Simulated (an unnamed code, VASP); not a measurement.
# Zr3N4 (Pnma): VASP beside the unnamed code, part 2 of 3

Wanted: the spread between two codes on one cell, functional and k mesh. Of the first pair: The structure shown is the start of the unnamed-code relaxation below; VASP solves that cell, so the two are compared at the walk's first step.

VASP 6.6.1 and the unnamed code.

So far: The structure; the unnamed code: relaxation, LDA.

**3. VASP: single point, LDA, start cell, pair 1**

Level of this step: LDA; plane waves and PAW (Zr_sv, N) (VASP).

The same cell, functional (in two slightly different forms), mesh and smearing now go to VASP, with its own data sets.

Lines of VASP's logs that name or quote its potential files are left out.

File INCAR:

```
SYSTEM = Zr3N4
PREC = Accurate
ENCUT = 520
EDIFF = 1E-06
NELM = 120
ISMEAR = -1
SIGMA = 0.01
LREAL = .FALSE.
ALGO = Normal
GGA = CA
NBANDS = 132
LASPH = .TRUE.
LORBIT = 11
LWAVE = .FALSE.
LCHARG = .FALSE.
ISIF = 2
GGA_COMPAT = .FALSE.
EFERMI = MIDGAP
KPAR = 4
```

File POSCAR:

```
Zr3N4
1.0
    9.8018120000      0.0000000000      0.0000000000
    0.0000000000      3.2836220000      0.0000000000
    0.0000000000      0.0000000000     10.8241340000
Zr N
12 16
Direct
    0.7308911862      0.2499998477      0.6473259662
    0.2691088138      0.7499998477      0.3526740338
    0.2308911862      0.2499998477      0.8526740338
    0.7691088138      0.7499998477      0.1473259662
    0.6067055765      0.2499998477      0.9063706159
    0.3932944235      0.7499998477      0.0936293841
    0.1067055765      0.2499998477      0.5936293841
    0.8932944235      0.7499998477      0.4063706159
    0.5690176469      0.2499998477      0.3753023568
    0.4309823531      0.7499998477      0.6246976432
    0.0690176469      0.2499998477      0.1246976432
    0.9309823531      0.7499998477      0.8753023568
    0.3969679280      0.2499998477      0.9721841951
    0.6030320720      0.7499998477      0.0278158049
    0.8969679280      0.2499998477      0.5278158049
    0.1030320720      0.7499998477      0.4721841951
    0.0054556239      0.2499998477      0.7743616256
    0.9945443761      0.7499998477      0.2256383744
    0.5054556239      0.2499998477      0.7256383744
    0.4945443761      0.7499998477      0.2743616256
    0.8570769364      0.2499998477      0.0185775601
    0.1429230636      0.7499998477      0.9814224399
    0.3570769364      0.2499998477      0.4814224399
    0.6429230636      0.7499998477      0.5185775601
    0.7371361540      0.7499998477      0.7852308554
    0.2628638460      0.2499998477      0.2147691446
    0.2371361540      0.7499998477      0.7147691446
    0.7628638460      0.2499998477      0.2852308554
```

File KPOINTS:

```
Automatic mesh
0
Gamma
3 8 3
0 0 0
```

The projector-augmented-wave data sets are Zr_sv and N (LDA family, release 64).

On the command line:

```console
mpirun -np 4 vasp_std
```

Numbers of over 12 decimals in the logs are rounded to 6 here.

The log of the run:

```text
[banner, memory and clock lines left out]
running    4 mpi-ranks, on    1 nodes
 distrk:  each k-point on    1 cores,    4 groups
 distr:  one band on    1 cores,    1 groups

 POSCAR found type information on POSCAR ZrN
 POSCAR found :  2 types and      28 ions
|                                                                             |
|               ----> ADVICE to this user running VASP <----                  |
|                                                                             |
|     You have a (more or less) 'large supercell' and for larger cells it     |
|     might be more efficient to use real-space projection operators.         |
|     Therefore, try LREAL= Auto in the INCAR file.                           |
|     Mind: For very accurate calculation, you might also keep the            |
|     reciprocal projection scheme (i.e. LREAL=.FALSE.).                      |
|                                                                             |

 LDA part: xc-table for (Slater(with rela. corr.)+CA(PZ))
 , standard interpolation
 POSCAR, INCAR and KPOINTS ok, starting setup
 FFT: planning ... GRIDC
 FFT: planning ... GRID_SOFT
 FFT: planning ... GRID
 WAVECAR not read
 entering main loop
       N       E                     dE             d eps       ncg     rms          rms(c)
DAV:   1     0.231517830385E+04    0.23152E+04   -0.12072E+05  5280   0.172E+03
DAV:   2    -0.101250776787E+03   -0.24164E+04   -0.23272E+04  6088   0.502E+02
DAV:   3    -0.350888904969E+03   -0.24964E+03   -0.24764E+03  7536   0.138E+02
DAV:   4    -0.367594497022E+03   -0.16706E+02   -0.16687E+02  8024   0.309E+01
DAV:   5    -0.368900593915E+03   -0.13061E+01   -0.13060E+01  7544   0.670E+00    0.835E+01
DAV:   6    -0.306555361355E+03    0.62345E+02   -0.42413E+02  5772   0.481E+01    0.355E+01
DAV:   7    -0.305607928604E+03    0.94743E+00   -0.40362E+01  6648   0.156E+01    0.190E+01
DAV:   8    -0.305485232931E+03    0.12270E+00   -0.37022E+00  7304   0.464E+00    0.298E+00
DAV:   9    -0.305471764839E+03    0.13468E-01   -0.51756E-01  7296   0.212E+00    0.148E+00
DAV:  10    -0.305467826355E+03    0.39385E-02   -0.62364E-02  7088   0.883E-01    0.491E-01
DAV:  11    -0.305468411222E+03   -0.58487E-03   -0.19614E-02  6856   0.404E-01    0.183E-01
DAV:  12    -0.305468198467E+03    0.21275E-03   -0.19644E-03  7336   0.127E-01    0.716E-02
DAV:  13    -0.305468155347E+03    0.43121E-04   -0.25233E-04  6280   0.486E-02    0.204E-02
DAV:  14    -0.305468153094E+03    0.22529E-05   -0.21495E-05  7200   0.129E-02    0.625E-03
DAV:  15    -0.305468152677E+03    0.41732E-06   -0.18148E-06  4056   0.426E-03
   1 F= -.30546815E+03 E0= -.30546815E+03  d E =0.000000E+00
```

OUTCAR, selected parts (step 3):

```text
ion  position               nearest neighbor table
   1  0.731  0.250  0.647-  15 2.08  25 2.22  25 2.22  24 2.32  24 2.32  19 2.37   5 3.06   9 3.34
                            10 3.38  10 3.38   8 3.47   8 3.47  12 3.55  12 3.55   7 3.73
   2  0.269  0.750  0.353-  16 2.08  26 2.22  26 2.22  23 2.32  23 2.32  20 2.37   6 3.06  10 3.34
                             9 3.38   9 3.38   7 3.47   7 3.47  11 3.55  11 3.55   8 3.73
   3  0.231  0.250  0.853-  13 2.08  27 2.22  27 2.22  22 2.32  22 2.32  17 2.37   7 3.06  11 3.34
                            12 3.38  12 3.38   6 3.47   6 3.47  10 3.55  10 3.55   5 3.73
   4  0.769  0.750  0.147-  14 2.08  28 2.22  28 2.22  21 2.32  21 2.32  18 2.37   8 3.06  12 3.34
                            11 3.38  11 3.38   5 3.47   5 3.47   9 3.55   9 3.55   6 3.73
   5  0.607  0.250  0.906-  14 2.10  14 2.10  13 2.18  19 2.19  25 2.46  25 2.46  21 2.74   1 3.06
                             6 3.34   6 3.34   4 3.47   4 3.47  12 3.59  12 3.59   3 3.73  10 3.87
   6  0.393  0.750  0.094-  13 2.10  13 2.10  14 2.18  20 2.19  26 2.46  26 2.46  22 2.74   2 3.06
                             5 3.34   5 3.34   3 3.47   3 3.47  11 3.59  11 3.59   4 3.73   9 3.87
   7  0.107  0.250  0.594-  16 2.10  16 2.10  15 2.18  17 2.19  27 2.46  27 2.46  23 2.74   3 3.06
                             8 3.34   8 3.34   2 3.47   2 3.47  10 3.59  10 3.59   1 3.73  12 3.87
   8  0.893  0.750  0.406-  15 2.10  15 2.10  16 2.18  18 2.19  28 2.46  28 2.46  24 2.74   4 3.06
                             7 3.34   7 3.34   1 3.47   1 3.47   9 3.59   9 3.59   2 3.73  11 3.87
   9  0.569  0.250  0.375-  20 2.10  20 2.10  28 2.14  24 2.37  24 2.37  23 2.37   1 3.34   2 3.38
                             2 3.38  10 3.44  10 3.44   4 3.55   4 3.55   8 3.59   8 3.59   6 3.87
  10  0.431  0.750  0.625-  19 2.10  19 2.10  27 2.14  23 2.37  23 2.37  24 2.37   2 3.34   1 3.38
                             1 3.38   9 3.44   9 3.44   3 3.55   3 3.55   7 3.59   7 3.59   5 3.87
  11  0.069  0.250  0.125-  18 2.10  18 2.10  26 2.14  22 2.37  22 2.37  21 2.37   3 3.34   4 3.38
                             4 3.38  12 3.44  12 3.44   2 3.55   2 3.55   6 3.59   6 3.59   8 3.87
  12  0.931  0.750  0.875-  17 2.10  17 2.10  25 2.14  21 2.37  21 2.37  22 2.37   4 3.34   3 3.38
                             3 3.38  11 3.44  11 3.44   1 3.55   1 3.55   5 3.59   5 3.59   7 3.87
  13  0.397  0.250  0.972-   3 2.08   6 2.10   6 2.10   5 2.18
  14  0.603  0.750  0.028-   4 2.08   5 2.10   5 2.10   6 2.18
  15  0.897  0.250  0.528-   1 2.08   8 2.10   8 2.10   7 2.18
  16  0.103  0.750  0.472-   2 2.08   7 2.10   7 2.10   8 2.18
  17  0.005  0.250  0.774-  12 2.10  12 2.10   7 2.19   3 2.37
  18  0.995  0.750  0.226-  11 2.10  11 2.10   8 2.19   4 2.37
  19  0.505  0.250  0.726-  10 2.10  10 2.10   5 2.19   1 2.37
  20  0.495  0.750  0.274-   9 2.10   9 2.10   6 2.19   2 2.37
  21  0.857  0.250  0.019-   4 2.32   4 2.32  12 2.37  12 2.37  11 2.37   5 2.74
  22  0.143  0.750  0.981-   3 2.32   3 2.32  11 2.37  11 2.37  12 2.37   6 2.74
  23  0.357  0.250  0.481-   2 2.32   2 2.32  10 2.37  10 2.37   9 2.37   7 2.74
  24  0.643  0.750  0.519-   1 2.32   1 2.32   9 2.37   9 2.37  10 2.37   8 2.74
  25  0.737  0.750  0.785-  12 2.14   1 2.22   1 2.22   5 2.46   5 2.46
  26  0.263  0.250  0.215-  11 2.14   2 2.22   2 2.22   6 2.46   6 2.46
  27  0.237  0.750  0.715-  10 2.14   3 2.22   3 2.22   7 2.46   7 2.46
  28  0.763  0.250  0.285-   9 2.14   4 2.22   4 2.22   8 2.46   8 2.46

  LATTYP: Found a simple orthorhombic cell.
 ALAT       =     3.2836220000
 B/A-ratio  =     2.9850610088
 C/A-ratio  =     3.2964007428

 Subroutine GETGRP returns: Found  8 space group operations
 (whereof  2 operations were pure point group operations)

The static configuration has the point symmetry S_2 .
 The point group associated with its full space group is D_2h.

 Found     20 irreducible k-points:

   k-points           NKPTS =     20   k-points in BZ     NKDIM =     20   number of bands    NBANDS=    132

   dimension x,y,z NGX =    80 NGY =   24 NGZ =   84
   dimension x,y,z NGXF=   160 NGYF=   48 NGZF=  168

   ENCUT  =  520.0 eV  38.22 Ry    6.18 a.u.  18.22  6.11 20.13*2*pi/ulx,y,z

   NELECT =     224.0000    total number of electrons

 k-points in reciprocal lattice and weights: Automatic mesh
   0.00000000  0.00000000  0.00000000       0.014
   0.33333333  0.00000000  0.00000000       0.028
   0.00000000  0.12500000  0.00000000       0.028
   0.33333333  0.12500000  0.00000000       0.056
   0.00000000  0.25000000  0.00000000       0.028
   0.33333333  0.25000000  0.00000000       0.056
   0.00000000  0.37500000  0.00000000       0.028
   0.33333333  0.37500000  0.00000000       0.056
   0.00000000  0.50000000  0.00000000       0.014
[...]
0.00000000  0.50000000  0.33333333       0.028
   0.33333333  0.50000000  0.33333333       0.056

 average (electrostatic) potential at core
       1 -74.6157       2 -74.6157       3 -74.6157       4 -74.6157       5 -74.4249
       6 -74.4249       7 -74.4249       8 -74.4249       9 -74.2938      10 -74.2938
      11 -74.2938      12 -74.2938      13 -58.6291      14 -58.6291      15 -58.6291
      16 -58.6291      17 -58.4514      18 -58.4514      19 -58.4514      20 -58.4514
      21 -58.7896      22 -58.7896      23 -58.7896      24 -58.7896      25 -58.5826
      26 -58.5826      27 -58.5826      28 -58.5826

 E-fermi :   8.9074

 k-point     1 :       0.0000    0.0000    0.0000
  band No.  band energies     occupation
    ...
    108       7.7708      2.00000
    109       7.8716      2.00000
    110       7.9498      2.00000
    111       8.0706      2.00000
    112       8.3936      2.00000
    113       9.4604      0.00000
    114       9.5846      0.00000
    115       9.6188      0.00000
    116      10.0965      0.00000
    117      10.3468      0.00000
    ...

 k-point     2 :       0.3333    0.0000    0.0000
  band No.  band energies     occupation
    ...
    108       7.7765      2.00000
    109       7.8000      2.00000
    110       7.8004      2.00000
    111       7.8600      2.00000
    112       8.0501      2.00000
    113       9.4211      0.00000
    114       9.5160      0.00000
    115       9.8985      0.00000
    116      10.2198      0.00000
    117      10.3978      0.00000
    ...

 k-point     3 :       0.0000    0.1250    0.0000
  band No.  band energies     occupation
    ...
    108       7.6133      2.00000
    109       7.6849      2.00000
    110       7.8464      2.00000
    111       7.9159      2.00000
    112       8.1860      2.00000
    113       9.7789      0.00000
    114       9.8660      0.00000
    115       9.9463      0.00000
    116      10.3391      0.00000
    117      10.7403      0.00000
    ...

  Total      -18.5833407    -19.3295285    -19.0985660      0.0000000      0.0000000      0.0000000
  in kB      -85.4636992    -88.8953730    -87.8331901      0.0000000      0.0000000      0.0000000
  external PRESSURE =     -87.3974208 kB  Pullay stress =       0.0000000 kB

  energy-cutoff  :      520.00
  volume of cell :      348.38
      direct lattice vectors                 reciprocal lattice vectors
     9.801812000  0.000000000  0.000000000     0.102021953  0.000000000  0.000000000
     0.000000000  3.283622000  0.000000000     0.000000000  0.304541753  0.000000000
     0.000000000  0.000000000 10.824134000     0.000000000  0.000000000  0.092386144

 POSITION                                       TOTAL-FORCE (eV/Angst)
 -----------------------------------------------------------------------------------
      7.16406      0.82090      7.00674        -0.088306      0.000000     -0.010984
      2.63775      2.46272      3.81739         0.088306      0.000000      0.010984
      2.26315      0.82090      9.22946        -0.088306      0.000000      0.010984
      7.53866      2.46272      1.59468         0.088306      0.000000     -0.010984
      5.94681      0.82090      9.81068         0.012813      0.000000      0.052569
      3.85500      2.46272      1.01346        -0.012813      0.000000     -0.052569
      1.04591      0.82090      6.42552         0.012813      0.000000     -0.052569
      8.75590      2.46272      4.39861        -0.012813      0.000000      0.052569
      5.57740      0.82090      4.06232         0.026224      0.000000      0.047175
      4.22441      2.46272      6.76181        -0.026224      0.000000     -0.047175
      0.67650      0.82090      1.34974         0.026224      0.000000     -0.047175
      9.12531      2.46272      9.47439        -0.026224      0.000000      0.047175
      3.89101      0.82090     10.52305         0.060526      0.000000      0.071845
      5.91081      2.46272      0.30108        -0.060526      0.000000     -0.071845
      8.79191      0.82090      5.71315         0.060526      0.000000     -0.071845
      1.00990      2.46272      5.11099        -0.060526      0.000000      0.071845
      0.05347      0.82090      8.38179         0.064974      0.000000      0.049714
      9.74834      2.46272      2.44234        -0.064974      0.000000     -0.049714
      4.95438      0.82090      7.85441         0.064974      0.000000     -0.049714
      4.84743      2.46272      2.96973        -0.064974      0.000000      0.049714
      8.40091      0.82090      0.20109         0.003177      0.000000      0.013083
      1.40090      2.46272     10.62305        -0.003177      0.000000     -0.013083
      3.50000      0.82090      5.21098         0.003177      0.000000     -0.013083
      6.30181      2.46272      5.61315        -0.003177      0.000000      0.013083
      7.22527      2.46272      8.49944        -0.015680      0.000000     -0.021964
      2.57654      0.82090      2.32469         0.015680      0.000000      0.021964
      2.32436      2.46272      7.73676        -0.015680      0.000000      0.021964
      7.47745      0.82090      3.08738         0.015680      0.000000     -0.021964
 -----------------------------------------------------------------------------------
    total drift:                                0.000137      0.000743      0.002355

  FREE ENERGIE OF THE ION-ELECTRON SYSTEM (eV)
  ---------------------------------------------------
  free  energy   TOTEN  =      -305.4681526766 eV

  energy  without entropy=     -305.4681526766  energy(sigma->0) =     -305.46815268

 total charge
# of ion       s       p       d       tot
------------------------------------------
    1        2.184   6.045   1.532   9.761
    2        2.184   6.045   1.532   9.761
    3        2.184   6.045   1.532   9.761
    4        2.184   6.045   1.532   9.761
    5        2.187   6.039   1.590   9.816
    6        2.187   6.039   1.590   9.816
    7        2.187   6.039   1.590   9.816
    8        2.187   6.039   1.590   9.816
    9        2.199   6.057   1.551   9.807
   10        2.199   6.057   1.551   9.807
   11        2.199   6.057   1.551   9.807
   12        2.199   6.057   1.551   9.807
   13        1.252   2.515   0.000   3.767
   14        1.252   2.515   0.000   3.767
   15        1.252   2.515   0.000   3.767
   16        1.252   2.515   0.000   3.767
   17        1.247   2.460   0.000   3.707
   18        1.247   2.460   0.000   3.707
   19        1.247   2.460   0.000   3.707
   20        1.247   2.460   0.000   3.707
   21        1.229   2.396   0.000   3.624
   22        1.229   2.396   0.000   3.624
   23        1.229   2.396   0.000   3.624
   24        1.229   2.396   0.000   3.624
   25        1.236   2.447   0.000   3.683
   26        1.236   2.447   0.000   3.683
   27        1.236   2.447   0.000   3.683
   28        1.236   2.447   0.000   3.683
--------------------------------------------------
tot         46.139 111.835  18.691 176.665

[... 3 further parts left out ...]
```

The gap is read on the k-mesh alone, so it is an upper bound where the band edges lie off the mesh.

**4. Side by side**

Known differences besides the potentials themselves: the two LDA forms differ slightly; the cutoff is 420 eV in the unnamed code and 520 eV in VASP; VASP's log shows a relativistic correction to its local exchange, the unnamed code's none. Total energies have different zeros and are not compared.

Forces on 10 of the 28 atoms, those with the largest forces and the largest differences (eV/Å; atoms numbered as in POSCAR):

| atom | unnamed code x, y, z | VASP x, y, z |
| --- | --- | --- |
| Zr6 | 0.015, 0.000, -0.076 | -0.013, 0.000, -0.053 |
| Zr7 | -0.015, 0.000, -0.076 | 0.013, 0.000, -0.053 |
| Zr8 | 0.015, 0.000, 0.076 | -0.013, 0.000, 0.053 |
| N13 | 0.050, 0.000, 0.083 | 0.061, 0.000, 0.072 |
| N14 | -0.050, 0.000, -0.083 | -0.061, 0.000, -0.072 |
| N15 | 0.050, 0.000, -0.083 | 0.061, 0.000, -0.072 |
| N17 | 0.070, 0.000, 0.070 | 0.065, 0.000, 0.050 |
| N18 | -0.070, 0.000, -0.070 | -0.065, 0.000, -0.050 |
| N19 | 0.070, 0.000, -0.070 | 0.065, 0.000, -0.050 |
| N20 | -0.070, 0.000, 0.070 | -0.065, 0.000, 0.050 |

The forces differ by 12 meV/Å r.m.s., which is 32.1 % of the r.m.s. force of 0.038 eV/Å (both taken over all components).

**5. The unnamed code: relaxation, LDA**

This run makes the geometry at which the two programs are then compared. The cell compared in this pair holds 332.78 Å³, against 348.38 Å³ for the pair before.

The structure compared here is the end of the unnamed-code relaxation.

This is the run of step 2 again, met here at its other cell.

(Continued in part 3 of 3.)

[Lines on the potential files, build, host, timing and source positions are cut from VASP's logs without a mark.]

[Logs are printed without paths, hosts, clocks, repeated set-up lines and the standing remarks that a program may print on its own settings, such as how far it seeks lower states.]

[Hosts, paths, dates, database ids (printed as entryN), source tags and the programs' standing remarks are cut or masked in the printed files.]

[VASP runs that did not converge can be left out without a line of their own.]
